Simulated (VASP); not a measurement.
Li2CeGe under changes of volume

One of the cells (18.805 Å³/atom); the others are scaled copies at fixed shape and fractional positions:

```
Ce Ge Li
1.0
     4.81876    0.00000    0.00000
    -2.40938    4.17317    0.00000
     0.00000    0.00000    7.48113
Ce Ge Li
2 2 4
Direct
  0.00000 0.00000 0.50000
  0.00000 0.00000 0.00000
  0.66667 0.33333 0.25000
  0.33333 0.66667 0.75000
  0.33333 0.66667 0.10522
  0.66667 0.33333 0.60522
  0.66667 0.33333 0.89478
  0.33333 0.66667 0.39478
```

The cell comes from a database or a generator and needn't be the stable form of this composition.

```yaml
Program: VASP 6.6.1
Functional: PBE
Potentials_or_basis: VASP PAW PBE potentials, release 64 (Ce, Ge_d, Li_sv)
Cutoff: 520 eV
k_mesh: 7 × 7 × 4
Occupations: fermi-dirac, width 0.05 eV
Spin: collinear spin, ferromagnetic start
Starting_moments: "[1.0, 1.0, 0.0, 0.0, 0.0, 0.0, 0.0, 0.0] μB"
```

| volume (Å³/atom) | energy over the lowest point (meV/atom) | moment (μB per cell) | largest force (eV/Å) |
| --- | --- | --- | --- |
| 17.330 | 11.13 | 2.69 | 0.051 |
| 17.699 | 4.71 | 2.75 | 0.029 |
| 18.068 | 0.89 | 2.81 | 0.008 |
| 18.805 | 0.00 | 2.92 | 0.032 |
| 19.174 | 2.52 | 2.97 | 0.051 |
| 19.543 | ? | ? | ? |

Question: What does the run at 19.543 Å³/atom give?

Answer: Energy over the lowest point 6.74 meV/atom; moment 3.02 μB per cell; largest force 0.069 eV/Å.

Worked out: A Birch-Murnaghan fit of order 3 (a polynomial in V^(-2/3)) to the other rows has its minimum at 18.51 Å³/atom with B0 = V·E''(V) = 45 GPa and B' = 4.1 at fixed shape and positions, which overstates the stiffness. It gives 6.76 meV/atom at 19.543 Å³/atom, against the run's 6.74. A straight line through the other rows of the moment, of slope 0.152 μB per Å³/atom, extrapolates to 3.03 μB, against the run's 3.02.

Energies are extrapolated to zero smearing.

Caveats: the cutoff is under 1.25 times the usual one of these potentials, so pressure, stress and relaxed cells hold a basis-set (Pulay) error; the magnetic or orbital state may not be the lowest; without U or exact exchange the f levels are misplaced, which can close gaps and shift moments and volumes.

Timing: 6 timed runs behind this (PBE equation of state; inputs of 8 atoms) took 6.9 to 7.5 min of wall time each (median 7.1 min), on one MPI rank of Intel Xeon Platinum 8488C (Sapphire Rapids). Launch command: `mpirun -np 1 vasp_std > vasp.out`. The hosts were shared with other jobs, which can slow a run.
